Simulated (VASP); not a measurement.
# LiPt2 (Fd-3m) in VASP: further runs, part 2 of 3

VASP 6.6.1.

## (3) Single point, r2SCAN

This run uses another cell than the first one, of 16.07 Å³/atom.

Input file POSCAR:

```
LiPt2
1.0
    0.0000000000      3.6394913200      3.6394913200
    3.6394913200      0.0000000000      3.6394913200
    3.6394913200      3.6394913200      0.0000000000
Li Pt
2 4
Direct
    0.0000000000      0.0000000000      0.0000000000
    0.2500000000      0.2500000000      0.2500000000
    0.6250000000      0.6250000000      0.6250000000
    0.1250000000      0.6250000000      0.6250000000
    0.6250000000      0.6250000000      0.1250000000
    0.6250000000      0.1250000000      0.6250000000
```

Input file INCAR.step1:

```
SYSTEM = LiPt2
PREC     = Accurate       ! precision mode
ENCUT    = 520            ! plane-wave cutoff, eV
ISMEAR   = -1             ! smearing method
SIGMA    = 0.1            ! smearing width, eV
LREAL    = .False.        ! projectors in reciprocal space
LASPH    = .True.         ! aspherical terms in the spheres
NELM     = 100            ! most SCF steps
NBANDS   = 32             ! bands
GGA      = PE             ! functional
ALGO     = Normal         ! electronic algorithm
EDIFF    = 1E-4           ! SCF threshold, eV
LWAVE    = .True.         ! write WAVECAR
LCHARG   = .False.        ! write CHGCAR
```

Input file INCAR.step2:

```
SYSTEM = LiPt2
PREC     = Accurate       ! precision mode
ENCUT    = 520            ! plane-wave cutoff, eV
EDIFF    = 1E-6           ! SCF threshold, eV
ISMEAR   = -1             ! smearing method
SIGMA    = 0.1            ! smearing width, eV
LREAL    = .False.        ! projectors in reciprocal space
LASPH    = .True.         ! aspherical terms in the spheres
NELM     = 100            ! most SCF steps
ALGO     = Normal         ! electronic algorithm
ISIF     = 2              ! what is computed and relaxed
LWAVE    = .False.        ! write WAVECAR
LCHARG   = .True.         ! write CHGCAR
METAGGA  = R2SCAN         ! meta-GGA
LMIXTAU  = .True.       
LELF     = .True.         ! ELF
LVHAR    = .True.       
NBANDS   = 32             ! bands
ISTART   = 1
```

Input file KPOINTS:

```
Automatic mesh
0
Gamma
  8 8 8
  0 0 0
```

Potentials or basis: VASP PAW PBE potentials, release 64 (Li_sv, Pt).

The run is started by

```bash
$ cat potpaw_PBE.64/Li_sv/POTCAR potpaw_PBE.64/Pt/POTCAR > POTCAR
$ cp INCAR.step1 INCAR
$ mpirun -np 1 vasp_std > vasp.out
$ cp INCAR.step2 INCAR
$ mpirun -np 1 vasp_std > vasp.out
```

OUTCAR:

```text
SYSTEM = LiPt2
   PREC = Accurate
   ENCUT = 520
   EDIFF = 1E-6
   ISMEAR = -1
   LREAL = .False.
   LASPH = .True.
   NELM = 100
   ISIF = 2
   METAGGA = R2SCAN
   ISTART = 1

 ion  position               nearest neighbor table
   1  0.000  0.000  0.000-   3 3.02   5 3.02   6 3.02   3 3.02   4 3.02   5 3.02   3 3.02   4 3.02
                             6 3.02   4 3.02   6 3.02   5 3.02
   2  0.250  0.250  0.250-   4 3.02   6 3.02   3 3.02   4 3.02   6 3.02   3 3.02   4 3.02   5 3.02
                             3 3.02   5 3.02   6 3.02   5 3.02
   3  0.625  0.625  0.625-   4 2.57   5 2.57   6 2.57   5 2.57   6 2.57   4 2.57   1 3.02   2 3.02
                             1 3.02   2 3.02   1 3.02   2 3.02
   4  0.125  0.625  0.625-   3 2.57   5 2.57   6 2.57   3 2.57   5 2.57   6 2.57   2 3.02   1 3.02
                             1 3.02   2 3.02   2 3.02   1 3.02
   5  0.625  0.625  0.125-   3 2.57   3 2.57   4 2.57   6 2.57   6 2.57   4 2.57   1 3.02   2 3.02
                             1 3.02   2 3.02   1 3.02   2 3.02
   6  0.625  0.125  0.625-   3 2.57   5 2.57   3 2.57   4 2.57   5 2.57   4 2.57   2 3.02   1 3.02
                             2 3.02   2 3.02   1 3.02   1 3.02

  LATTYP: Found a face centered cubic cell.
 ALAT       =     7.2789826400

  Lattice vectors:

[... 194 lines left out ...]

 k-point     1 :       0.0000    0.0000    0.0000
  band No.  band energies     occupation
      1     -40.6965      2.00000
      2     -40.6889      2.00000
      3      -3.1574      2.00000
      4       0.1547      2.00000
      5       0.1547      2.00000
      6       0.1547      2.00000
[... 829 lines left out ...]
     31      15.0195      0.00000
     32      16.1731      0.00000

 [... further k-points ...]

------------------------ aborting loop because EDIFF is reached ----------------------------------------

  FORCE on cell =-STRESS in cart. coord.  units (eV):
  Direction    XX          YY          ZZ          XY          YZ          ZX
  --------------------------------------------------------------------------------------
  -------------------------------------------------------------------------------------
  Total        4.2595347      4.2595347      4.2595347      0.0000000     -0.0000000      0.0000000
  in kB       70.7816504     70.7816504     70.7816504      0.0000000     -0.0000000      0.0000000
  external PRESSURE =      70.7816504 kB  Pullay stress =       0.0000000 kB

 VOLUME and BASIS-vectors are now :
 -----------------------------------------------------------------------------
  energy-cutoff  :      520.00
  volume of cell :       96.42
      direct lattice vectors                 reciprocal lattice vectors
     0.000000000  3.639491320  3.639491320    -0.137381836  0.137381836  0.137381836
     3.639491320  0.000000000  3.639491320     0.137381836 -0.137381836  0.137381836
     3.639491320  3.639491320  0.000000000     0.137381836  0.137381836 -0.137381836

 POSITION                                       TOTAL-FORCE (eV/Angst)
 -----------------------------------------------------------------------------------
      0.00000      0.00000      0.00000        -0.000000      0.000000      0.000000
      1.81975      1.81975      1.81975        -0.000000     -0.000000     -0.000000
      4.54936      4.54936      4.54936         0.000000      0.000000      0.000000
      4.54936      2.72962      2.72962         0.000000      0.000000      0.000000
      2.72962      2.72962      4.54936         0.000000      0.000000      0.000000
      2.72962      4.54936      2.72962         0.000000      0.000000      0.000000
 -----------------------------------------------------------------------------------
    total drift:                                0.000000      0.000000      0.000000

  FREE ENERGIE OF THE ION-ELECTRON SYSTEM (eV)
  ---------------------------------------------------
  free  energy   TOTEN  =      -213.5845866789 eV

  energy  without entropy=     -213.5058344981  energy(sigma->0) =     -213.54521059
```

OSZICAR.step1:

```text
N       E                     dE             d eps       ncg     rms          rms(c)
DAV:   1     0.278096767635E+03    0.27810E+03   -0.21533E+04  1856   0.142E+03
DAV:   2    -0.186130627364E+02   -0.29671E+03   -0.27600E+03  2080   0.313E+02
DAV:   3    -0.322776988961E+02   -0.13665E+02   -0.13452E+02  2752   0.568E+01
DAV:   4    -0.329228206746E+02   -0.64512E+00   -0.64268E+00  2656   0.108E+01
DAV:   5    -0.329338582440E+02   -0.11038E-01   -0.11036E-01  2400   0.149E+00    0.226E+01
DAV:   6    -0.307850767161E+02    0.21488E+01   -0.57399E+00  2216   0.148E+01    0.113E+01
DAV:   7    -0.306927861326E+02    0.92291E-01   -0.20169E-01  2248   0.220E+00    0.554E+00
DAV:   8    -0.306592593848E+02    0.33527E-01   -0.25160E-02  2336   0.863E-01    0.171E-01
DAV:   9    -0.306592061896E+02    0.53195E-04   -0.24822E-03  2408   0.313E-01    0.919E-02
DAV:  10    -0.306592332516E+02   -0.27062E-04   -0.15798E-04  1688   0.682E-02
   1 F= -.30659233E+02 E0= -.30617958E+02  d E =-.825507E-01
```

Run time: 15 min. Hardware: 1 thread of Oxide Virtual Turin-like, shared host; peak memory 0.26 GiB.

What came out:

* Free energy: -213.5846 eV
* Band gap on the k mesh: zero (bands 23 and 24 overlap by 2.66 eV)

Caveat: the cutoff is under 1.25 times the usual one of these potentials, so pressure, stress and relaxed cells hold a basis-set (Pulay) error; the PAW data sets were made with another functional, which shifts forces and pressure a little; spin-orbit coupling is left out, which moves the levels of the heavy elements.

## (4) Single point, r2SCAN

This run uses another cell than the first one, of 16.40 Å³/atom.

Changes to POSCAR since step 3:

```diff
@@ -2,5 +2,5 @@
 1.0
-    0.0000000000      3.6394913200      3.6394913200
-    3.6394913200      0.0000000000      3.6394913200
-    3.6394913200      3.6394913200      0.0000000000
+    0.0000000000      3.6645920600      3.6645920600
+    3.6645920600      0.0000000000      3.6645920600
+    3.6645920600      3.6645920600      0.0000000000
 Li Pt
```

Input file INCAR.step1:

```
SYSTEM = LiPt2
PREC = Accurate
ENCUT = 520
ISMEAR = -1
SIGMA = 0.1
LREAL = .FALSE.
LASPH = .TRUE.
NELM = 60
NBANDS = 32
GGA = PE
ALGO = Normal
EDIFF = 1E-4
LWAVE = .TRUE.
LCHARG = .FALSE.
```

Input file INCAR.step2:

```
SYSTEM = LiPt2
PREC = Accurate
ENCUT = 520
EDIFF = 1E-7
ISMEAR = -1
SIGMA = 0.1
LREAL = .FALSE.
LASPH = .TRUE.
NELM = 60
ALGO = Normal
ISIF = 2
LWAVE = .FALSE.
LCHARG = .FALSE.
METAGGA = R2SCAN
LMIXTAU = .TRUE.
NBANDS = 32
ISTART = 1
```

Input file KPOINTS:

```
Automatic mesh
0
G
  8 8 8
  0 0 0
```

Potentials or basis: VASP PAW PBE potentials, release 64 (Li_sv, Pt).

The run is started by

```bash
$ cat potpaw_PBE.64/Li_sv/POTCAR potpaw_PBE.64/Pt/POTCAR > POTCAR
$ cp INCAR.step1 INCAR
$ mpirun -np 1 vasp_std > vasp.out
$ cp INCAR.step2 INCAR
$ mpirun -np 1 vasp_std > vasp.out
```

OUTCAR:

```text
SYSTEM = LiPt2
   PREC = Accurate
   ENCUT = 520
   EDIFF = 1E-7
   ISMEAR = -1
   LREAL = .FALSE.
   LASPH = .TRUE.
   NELM = 60
   ISIF = 2
   METAGGA = R2SCAN
   ISTART = 1

 ion  position               nearest neighbor table
   1  0.000  0.000  0.000-   3 3.04   5 3.04   6 3.04   3 3.04   4 3.04   5 3.04   3 3.04   4 3.04
                             6 3.04   4 3.04   5 3.04   6 3.04
   2  0.250  0.250  0.250-   4 3.04   5 3.04   6 3.04   3 3.04   4 3.04   6 3.04   3 3.04   4 3.04
                             5 3.04   3 3.04   5 3.04   6 3.04
   3  0.625  0.625  0.625-   4 2.59   5 2.59   6 2.59   5 2.59   6 2.59   4 2.59   1 3.04   2 3.04
                             1 3.04   2 3.04   1 3.04   2 3.04
   4  0.125  0.625  0.625-   3 2.59   5 2.59   6 2.59   3 2.59   5 2.59   6 2.59   2 3.04   1 3.04
                             1 3.04   2 3.04   2 3.04   1 3.04
   5  0.625  0.625  0.125-   3 2.59   3 2.59   4 2.59   6 2.59   6 2.59   4 2.59   1 3.04   2 3.04
                             1 3.04   2 3.04   1 3.04   2 3.04
   6  0.625  0.125  0.625-   3 2.59   5 2.59   3 2.59   4 2.59   5 2.59   4 2.59   2 3.04   1 3.04
                             2 3.04   2 3.04   1 3.04   1 3.04

  LATTYP: Found a face centered cubic cell.
 ALAT       =     7.3291841200

  Lattice vectors:

[... 193 lines left out ...]

 k-point     1 :       0.0000    0.0000    0.0000
  band No.  band energies     occupation
      1     -40.9705      2.00000
      2     -40.9634      2.00000
      3      -3.2003      2.00000
      4       0.0749      2.00000
      5       0.0749      2.00000
      6       0.0749      2.00000
[... 829 lines left out ...]
     31      14.6253      0.00000
     32      15.7863      0.00000

 [... further k-points ...]

------------------------ aborting loop because EDIFF is reached ----------------------------------------

  FORCE on cell =-STRESS in cart. coord.  units (eV):
  Direction    XX          YY          ZZ          XY          YZ          ZX
  --------------------------------------------------------------------------------------
  -------------------------------------------------------------------------------------
  Total        2.1108658      2.1108658      2.1108658      0.0000000      0.0000000      0.0000000
  in kB       34.3608812     34.3608812     34.3608812      0.0000000      0.0000000      0.0000000
  external PRESSURE =      34.3608812 kB  Pullay stress =       0.0000000 kB

 VOLUME and BASIS-vectors are now :
 -----------------------------------------------------------------------------
  energy-cutoff  :      520.00
  volume of cell :       98.43
      direct lattice vectors                 reciprocal lattice vectors
     0.000000000  3.664592060  3.664592060    -0.136440835  0.136440835  0.136440835
     3.664592060  0.000000000  3.664592060     0.136440835 -0.136440835  0.136440835
     3.664592060  3.664592060  0.000000000     0.136440835  0.136440835 -0.136440835

 POSITION                                       TOTAL-FORCE (eV/Angst)
 -----------------------------------------------------------------------------------
      0.00000      0.00000      0.00000        -0.000000     -0.000000     -0.000000
      1.83230      1.83230      1.83230         0.000000      0.000000      0.000000
      4.58074      4.58074      4.58074        -0.000000     -0.000000     -0.000000
      4.58074      2.74844      2.74844        -0.000000     -0.000000     -0.000000
      2.74844      2.74844      4.58074        -0.000000     -0.000000     -0.000000
      2.74844      4.58074      2.74844        -0.000000     -0.000000     -0.000000
 -----------------------------------------------------------------------------------
    total drift:                                0.000000      0.000000      0.000000

  FREE ENERGIE OF THE ION-ELECTRON SYSTEM (eV)
  ---------------------------------------------------
  free  energy   TOTEN  =      -213.6509988422 eV

  energy  without entropy=     -213.5703285701  energy(sigma->0) =     -213.61066371
```

OSZICAR.step1:

```text
N       E                     dE             d eps       ncg     rms          rms(c)
DAV:   1     0.273523485909E+03    0.27352E+03   -0.21370E+04  1856   0.141E+03
DAV:   2    -0.188854971365E+02   -0.29241E+03   -0.27235E+03  2080   0.310E+02
DAV:   3    -0.323954489709E+02   -0.13510E+02   -0.13291E+02  2760   0.557E+01
DAV:   4    -0.329985953807E+02   -0.60315E+00   -0.60122E+00  2672   0.106E+01
DAV:   5    -0.330084123983E+02   -0.98170E-02   -0.98157E-02  2440   0.142E+00    0.215E+01
DAV:   6    -0.308808500457E+02    0.21276E+01   -0.58285E+00  2200   0.149E+01    0.107E+01
DAV:   7    -0.307968189181E+02    0.84031E-01   -0.19601E-01  2264   0.215E+00    0.534E+00
DAV:   8    -0.307641123335E+02    0.32707E-01   -0.24319E-02  2392   0.863E-01    0.158E-01
DAV:   9    -0.307640802713E+02    0.32062E-04   -0.26126E-03  2376   0.317E-01    0.897E-02
DAV:  10    -0.307641112565E+02   -0.30985E-04   -0.17479E-04  1776   0.716E-02
   1 F= -.30764111E+02 E0= -.30721743E+02  d E =-.847369E-01
```

Run time: 19 min. Hardware: 1 thread of Oxide Virtual Turin-like, shared host; peak memory 0.26 GiB.

Results:

```yaml
Free_energy: -213.6510 eV
Band_gap_on_the_k_mesh: zero (bands 23 and 24 overlap by 2.57 eV)
```

Levels at points of the mesh, in eV from the Fermi level:
```tsv
k point	band 20	band 21	band 22	band 23	band 24	band 25	band 26	band 27
(0.00, 0.00, 0.00)	-0.75	1.58	1.74	1.74	1.74	1.97	1.97	1.97
(0.50, 0.00, 0.00)	-1.11	-1.06	-0.78	-0.78	1.74	2.37	3.05	3.05
(0.50, 0.50, 0.00)	-2.32	-1.09	-1.09	-0.82	-0.82	2.84	2.84	3.18
```

Caveat: the cutoff is under 1.25 times the usual one of these potentials, so pressure, stress and relaxed cells hold a basis-set (Pulay) error; the PAW data sets were made with another functional, which shifts forces and pressure a little; spin-orbit coupling is left out, which moves the levels of the heavy elements.

[end of part 2 of 3]
